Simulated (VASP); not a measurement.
# A VASP study of Fe (LDA): structure first, properties next

What structure and properties does LDA give Fe, and how near are they to the measured ones? The steps: full relaxation (LDA), second relaxation, single point with fields (LDA), band structure (LDA), total and projected DOS (LDA), core levels (LDA), independent-particle dielectric function (LDA) and field gradients at the nuclei (LDA). The start is a cell from a database of measured crystal structures.

Main program and level: VASP 6.6.1; LDA, spin-polarised from a ferromagnetic start (one magnetic atom a cell); plane waves and PAW (Fe).

**Measured values to reproduce.**

“Abiotic ammonium formation in the presence of Ni-Fe metals and alloys and its implications for the Hadean nitrogen cycle” (2008, pmc:2430951) reports for Fe, bcc, by powder XRD, LeBail refinement (commercial iron metal powder): lattice constant a (cubic cell parameter a) 2.866 ± 0.001 Å [commercial metal powder; measurement temperature not stated].

The database entry behind the starting cell differs from later determinations by our own check (an axis about 0.7 % long against later determinations), so it need not match the best structure at ambient conditions.

## (1) The starting structure

Before any relaxation, the start is as follows. It takes space group Im-3m (No. 229, cubic). The conventional cell has a = 2.886 Å, b = 2.886 Å, c = 2.886 Å, α = 90.00°, β = 90.00°, γ = 90.00°. Nearest to Fe lie 8 Fe at 2.50 Å.

As a file:

```cif
data_structure
_symmetry_space_group_name_H-M 'Im-3m'
_symmetry_Int_Tables_number 229
_cell_length_a 2.8860
_cell_length_b 2.8860
_cell_length_c 2.8860
_cell_angle_alpha 90.000
_cell_angle_beta 90.000
_cell_angle_gamma 90.000
_cell_volume 24.04
loop_
_atom_site_label
_atom_site_type_symbol
_atom_site_symmetry_multiplicity
_atom_site_Wyckoff_symbol
_atom_site_fract_x
_atom_site_fract_y
_atom_site_fract_z
_atom_site_occupancy
Fe1 Fe 2 a 0.00000 0.00000 0.00000 1
```

## (2) Full relaxation (LDA)

Properties are meant for the cell that this level of theory prefers, so cell and atoms are relaxed first (ISIF = 3) until forces and stress are small; EDIFFG sets the threshold. LDA, the lowest rung, knows the local density alone.

File INCAR:

```
SYSTEM = Fe
PREC = Accurate
ENCUT = 400
EDIFF = 1E-06
NELM = 100
ISMEAR = 1
SIGMA = 0.2
LREAL = .FALSE.
ALGO = Normal
GGA = CA
NBANDS = 10
ISPIN = 2
MAGMOM = 3
LMAXMIX = 4
LORBIT = 11
LWAVE = .FALSE.
LCHARG = .FALSE.
KPAR = 2
IBRION = 2
NSW = 60
ISIF = 3
EDIFFG = -0.01
```

File POSCAR:

```
Fe
1.0
   -1.4430000000      1.4430000000      1.4430000000
    1.4430000000     -1.4430000000      1.4430000000
    1.4430000000      1.4430000000     -1.4430000000
Fe
1
Direct
    0.0000000000      0.0000000000      0.0000000000
```

File KPOINTS:

```
Automatic mesh
0
Gamma
13 13 13
0 0 0
```

PAW data sets: Fe (LDA family, release 64).

Started as:

```
> mpirun -np 2 vasp_std
```

The log of the run:

```text
[banner, memory and clock lines left out]
running    2 mpi-ranks, on    1 nodes
 distrk:  each k-point on    1 cores,    2 groups
 distr:  one band on    1 cores,    1 groups

 POSCAR found type information on POSCAR Fe
 POSCAR found :  1 types and       1 ions
 LDA part: xc-table for (Slater(with rela. corr.)+CA(PZ))
 , standard interpolation
 POSCAR, INCAR and KPOINTS ok, starting setup
 FFT: planning ... GRIDC
 FFT: planning ... GRID_SOFT
 FFT: planning ... GRID
 WAVECAR not read
 entering main loop
       N       E                     dE             d eps       ncg     rms          rms(c)
DAV:   1     0.134834903304E+02    0.13483E+02   -0.34570E+03  3602   0.807E+02
DAV:   2    -0.980524183109E+01   -0.23289E+02   -0.21452E+02  3374   0.119E+02
DAV:   3    -0.101842090991E+02   -0.37897E+00   -0.37704E+00  3828   0.198E+01
DAV:   4    -0.101859526845E+02   -0.17436E-02   -0.17434E-02  3686   0.121E+00
DAV:   5    -0.101859687289E+02   -0.16044E-04   -0.16045E-04  3706   0.114E-01    0.111E+01
DAV:   6    -0.921135501477E+01    0.97461E+00   -0.13809E+01  3654   0.573E+01    0.661E+00
DAV:   7    -0.908558409422E+01    0.12577E+00   -0.11891E+00  3680   0.163E+01    0.341E+00
DAV:   8    -0.907510228946E+01    0.10482E-01   -0.49100E-03  4378   0.598E-01    0.114E+00
DAV:   9    -0.906670414454E+01    0.83981E-02   -0.75248E-03  5126   0.657E-01    0.256E-01
DAV:  10    -0.906617239684E+01    0.53175E-03   -0.29296E-04  3632   0.307E-01    0.587E-02
DAV:  11    -0.906618145807E+01   -0.90612E-05   -0.30099E-05  3784   0.593E-02    0.336E-02
DAV:  12    -0.906618372483E+01   -0.22668E-05   -0.12679E-06  2740   0.119E-02    0.128E-02
DAV:  13    -0.906618481118E+01   -0.10864E-05   -0.15449E-06  2236   0.900E-03    0.117E-02
DAV:  14    -0.906618364413E+01    0.11670E-05   -0.21553E-07  1716   0.710E-03    0.135E-03
DAV:  15    -0.906618364593E+01   -0.18023E-08   -0.74280E-09  1710   0.103E-03
   1 F= -.90661836E+01 E0= -.90653103E+01  d E =-.906618E+01  mag=     2.1599
 curvature:   0.00 expect dE= 0.000E+00 dE for cont linesearch  0.000E+00
 trial: gam= 0.00000 g(F)=  0.155E-63 g(S)=  0.606E+00 ort = 0.000E+00 (trialstep = 0.100E+01)
 search vector abs. value=  0.606E+00
 bond charge predicted
       N       E                     dE             d eps       ncg     rms          rms(c)
DAV:   1    -0.153411889596E+02   -0.62750E+01   -0.13621E+02  3626   0.182E+02    0.306E+01
DAV:   2    -0.929118955286E+01    0.60500E+01   -0.28891E+01  3644   0.970E+01    0.142E+01
DAV:   3    -0.909758565239E+01    0.19360E+00   -0.25902E-01  3628   0.794E+00    0.774E+00
DAV:   4    -0.902950788175E+01    0.68078E-01   -0.19627E-02  3716   0.139E+00    0.251E+00
DAV:   5    -0.897603389234E+01    0.53474E-01   -0.68910E-02  3650   0.268E+00    0.283E-01
DAV:   6    -0.897634178273E+01   -0.30789E-03   -0.49409E-04  3788   0.290E-01    0.159E-01
DAV:   7    -0.897652636656E+01   -0.18458E-03   -0.11620E-04  3670   0.165E-01    0.709E-02
DAV:   8    -0.897654534338E+01   -0.18977E-04   -0.50983E-05  4192   0.830E-02    0.162E-02
DAV:   9    -0.897654431483E+01    0.10285E-05   -0.84377E-07  2042   0.126E-02    0.698E-03
DAV:  10    -0.897654432628E+01   -0.11451E-07   -0.15974E-07  1698   0.564E-03
   2 F= -.89765443E+01 E0= -.89759197E+01  d E =0.896393E-01  mag=     1.5873
[...]
3 F= -.92309191E+01 E0= -.92310257E+01  d E =-.164735E+00  mag=     1.9933
 curvature:  -0.19 expect dE=-0.809E-04 dE for cont linesearch -0.809E-04
 ZBRENT: interpolating
 opt :   0.4829  next Energy=    -9.230989 (dE=-0.165E+00)
 bond charge predicted
       N       E                     dE             d eps       ncg     rms          rms(c)
DAV:   1    -0.923168852730E+01   -0.77020E-03   -0.14063E-02  3600   0.213E+00    0.250E-01
DAV:   2    -0.923108681582E+01    0.60171E-03   -0.61375E-03  3654   0.118E+00    0.207E-01
DAV:   3    -0.923102079566E+01    0.66020E-04   -0.38810E-04  3654   0.316E-01    0.809E-02
DAV:   4    -0.923101356982E+01    0.72258E-05   -0.34412E-06  3696   0.298E-02    0.185E-02
DAV:   5    -0.923100717249E+01    0.63973E-05   -0.70745E-06  3536   0.244E-02    0.268E-03
DAV:   6    -0.923100722897E+01   -0.56478E-07   -0.99726E-08  1682   0.324E-03
   4 F= -.92310072E+01 E0= -.92310805E+01  d E =-.164824E+00  mag=     1.9895
 curvature:  -0.16 expect dE=-0.876E-06 dE for cont linesearch -0.876E-06
 trial: gam=-0.00299 g(F)=  0.869E-65 g(S)=  0.545E-05 ort = 0.182E-02 (trialstep = 0.897E+00)
 search vector abs. value=  0.149E-09
 reached required accuracy - stopping structural energy minimisation
```

The job ended after 22 s (2 MPI ranks of AMD EPYC 7R43, shared host; peak memory 0.19 GiB; 41 s of CPU time).

The logs omit lines about the potential files and the build; timing stands in the text.

From OUTCAR (step 2):

```text
ion  position               nearest neighbor table
   1  0.000  0.000  0.000-

  LATTYP: Found a body centered cubic cell.
 ALAT       =     2.8860000000

 Subroutine GETGRP returns: Found 48 space group operations
 (whereof 48 operations were pure point group operations)

The static configuration has the point symmetry O_h .

 Found     84 irreducible k-points:

   k-points           NKPTS =     84   k-points in BZ     NKDIM =     84   number of bands    NBANDS=     10

   dimension x,y,z NGX =    16 NGY =   16 NGZ =   16
   dimension x,y,z NGXF=    32 NGYF=   32 NGZF=   32

   ENCUT  =  400.0 eV  29.40 Ry    5.42 a.u.   4.08  4.08  4.08*2*pi/ulx,y,z

   NELECT =       8.0000    total number of electrons

 k-points in reciprocal lattice and weights: Automatic mesh
   0.00000000  0.00000000  0.00000000       0.000
   0.07692308  0.00000000  0.00000000       0.005
   0.15384615  0.00000000  0.00000000       0.005
   0.23076923  0.00000000  0.00000000       0.005
   0.30769231  0.00000000  0.00000000       0.005
   0.38461538  0.00000000  0.00000000       0.005
   0.46153846  0.00000000  0.00000000       0.005
   0.07692308  0.07692308  0.00000000       0.011
   0.15384615  0.07692308 -0.00000000       0.022
[...]
-0.46153846 -0.46153846  0.38461538       0.004
  -0.46153846  0.46153846  0.46153846       0.003

 average (electrostatic) potential at core
       1 -43.0432

 E-fermi :   6.7953

 spin component 1
 k-point     1 :       0.0000    0.0000    0.0000
  band No.  band energies     occupation
    ...
      2       4.2182      1.00000
      3       4.2182      1.00000
      4       4.2182      1.00000
      5       5.7785      1.00000
      6       5.7785      1.00000
      7      32.4285      0.00000
      8      32.4285      0.00000
      9      32.4285      0.00000
     10      38.1899      0.00000

 k-point     2 :       0.0769    0.0000    0.0000
  band No.  band energies     occupation
    ...
      2       4.1399      1.00000
      3       4.2101      1.00000
      4       4.3703      1.00000
      5       5.7003      1.00000
      6       5.7850      1.00000
      7      30.9939      0.00000
      8      32.0943      0.00000
      9      32.3238      0.00000
     10      37.4671      0.00000

 k-point     3 :       0.1538    0.0000    0.0000
  band No.  band energies     occupation
    ...
      2       3.9265      1.00000
      3       4.1505      1.00000
      4       4.8048      1.00000
      5       5.5609      1.00000
      6       5.8071      1.00000
      7      27.9416      0.00000
      8      30.8879      0.00000
      9      32.0867      0.00000
     10      35.6146      0.00000

 k-point     4 :       0.2308    0.0000    0.0000
  band No.  band energies     occupation
    ...
      2       3.6353      1.00000
      3       4.0575      1.00000
      4       5.4551      1.00000
      5       5.5348      1.00000
      6       5.8488      1.00000
      7      24.3664      0.00000
      8      29.1800      0.00000
      9      31.8387      0.00000
     10      33.0606      0.00000

 k-point     5 :       0.3077    0.0000    0.0000
  band No.  band energies     occupation
    ...
      2       3.3378      1.00000
      3       4.3159      1.00000
      4       5.6465      1.00000
      5       5.9075      1.00000
      6       6.2044      1.00012
      7      20.7672      0.00000
      8      27.5836      0.00000
      9      30.8644      0.00000
     10      31.6424      0.00000

 k-point     6 :       0.3846    0.0000    0.0000
  band No.  band energies     occupation
      1       1.1997      1.00000
      2       3.0993      1.00000
      3       5.3563      1.00000
      4       5.8661      1.00000
      5       5.9678      1.00000
      6       6.8836      0.16383
      7      17.5173      0.00000
      8      26.4009      0.00000
      9      29.2121      0.00000
     10      31.5133      0.00000

  Total       -0.0061382     -0.0061382     -0.0061382      0.0000000     -0.0000000      0.0000000
  in kB       -0.9473695     -0.9473695     -0.9473695      0.0000000     -0.0000000      0.0000000
  external PRESSURE =      -0.9473695 kB  Pullay stress =       0.0000000 kB

  energy-cutoff  :      400.00
  volume of cell :       10.38
      direct lattice vectors                 reciprocal lattice vectors
    -1.374220435  1.374220435  1.374220435     0.000000000  0.363842647  0.363842647
     1.374220435 -1.374220435  1.374220435     0.363842647  0.000000000  0.363842647
     1.374220435  1.374220435 -1.374220435     0.363842647  0.363842647  0.000000000

 POSITION                                       TOTAL-FORCE (eV/Angst)
 -----------------------------------------------------------------------------------
     -0.00000      0.00000      0.00000         0.000000      0.000000     -0.000000
 -----------------------------------------------------------------------------------
    total drift:                                0.000000     -0.000000      0.000000

  FREE ENERGIE OF THE ION-ELECTRON SYSTEM (eV)
  ---------------------------------------------------
  free  energy   TOTEN  =        -9.2310072290 eV

  energy  without entropy=       -9.2312270427  energy(sigma->0) =       -9.23108050

 reached required accuracy - stopping structural energy minimisation

 total charge
# of ion       s       p       d       tot
------------------------------------------
    1        0.527   0.619   6.335   7.481

 magnetization (x)
# of ion       s       p       d       tot
------------------------------------------
    1       -0.010  -0.035   2.001   1.956

[... 6 further parts left out ...]
```

CONTCAR:

```
Fe
   1.00000000000000
    -1.3742204346381479    1.3742204346381479    1.3742204346381479
     1.3742204346381479   -1.3742204346381479    1.3742204346381479
     1.3742204346381479    1.3742204346381479   -1.3742204346381479
  Fe
     1
Direct
     0.0000000000000000    0.0000000000000000    0.0000000000000000
```

The cell holds one magnetic atom, so no antiferromagnetic order fits into it. After so large a change of volume the plane waves of the start cell no longer fit, so the final stress carries a basis-set error. The run keeps the 48 symmetry operations of its start, so it cannot find a distortion of lower symmetry.

The steps of the relaxation:

| step | energy less that of the first step (eV) | largest force (eV/Å) | pressure (GPa) | volume (Å³) |
| --- | --- | --- | --- | --- |
| 1 | 0.0000 | 0.0000 | -27.27 | 12.02 |
| 2 | 0.0896 | 0.0000 | 60.08 | 8.80 |
| 3 | -0.1647 | 0.0000 | -0.84 | 10.41 |
| 4 | -0.1648 | 0.0000 | -0.09 | 10.38 |

| conventional cell, symmetrised | before | after | change |
| --- | --- | --- | --- |
| a (Å) | 2.886 | 2.748 | -4.8 % |
| b (Å) | 2.886 | 2.748 | -4.8 % |
| c (Å) | 2.886 | 2.748 | -4.8 % |
| volume (Å³/atom) | 12.02 | 10.38 | -13.6 % |

The relaxed structure:

```xyz
1
Lattice="-1.3742 1.3742 1.3742 1.3742 -1.3742 1.3742 1.3742 1.3742 -1.3742" Properties=species:S:1:pos:R:3 pbc="T T T"
Fe    0.0000    0.0000    0.0000
```

Numbers from this step:

```yaml
electrons: 8
bands: 10
irreducible_k_points: 84
symmetry_operations: 48
free_energy_toten: -9.231 eV
energy_at_zero_smearing: -9.231 eV
fermi_energy: 6.795 eV
pressure: -0.09474 GPa
moment_of_the_cell_from_the_last_line_of_the_log: 1.990 μB
metallic: yes
scf_cycles_over_all_ionic_steps: 40
```

Spin moment in the PAW sphere by atom:

| atom | spin moment in the PAW sphere (μB) |
| --- | --- |
| Fe1 | 1.96 |

It ends with forces that vanish by symmetry and a pressure of -0.09 GPa. The volume lies -13.6 % from that of the database's start, which holds the thermal and zero-point expansion of its experiment. That is far more than a functional's usual error.

(Continued in part 2 of 4.)

[Lines on the potential files, build, host, timing and source positions are cut from VASP's logs without a mark.]

[Logs are printed without paths, hosts, clocks, repeated set-up lines and the standing remarks that a program may print on its own settings, such as how far it seeks lower states.]

[Hosts, paths, dates, database ids (printed as entryN), source tags and the programs' standing remarks are cut or masked in the printed files.]

[A measured line is paired with the nearest computed mode of its activity, which favours agreement.]

[In band tables of VASP the shares of atoms and orbitals are scaled to a sum of 1 inside the atoms' spheres.]
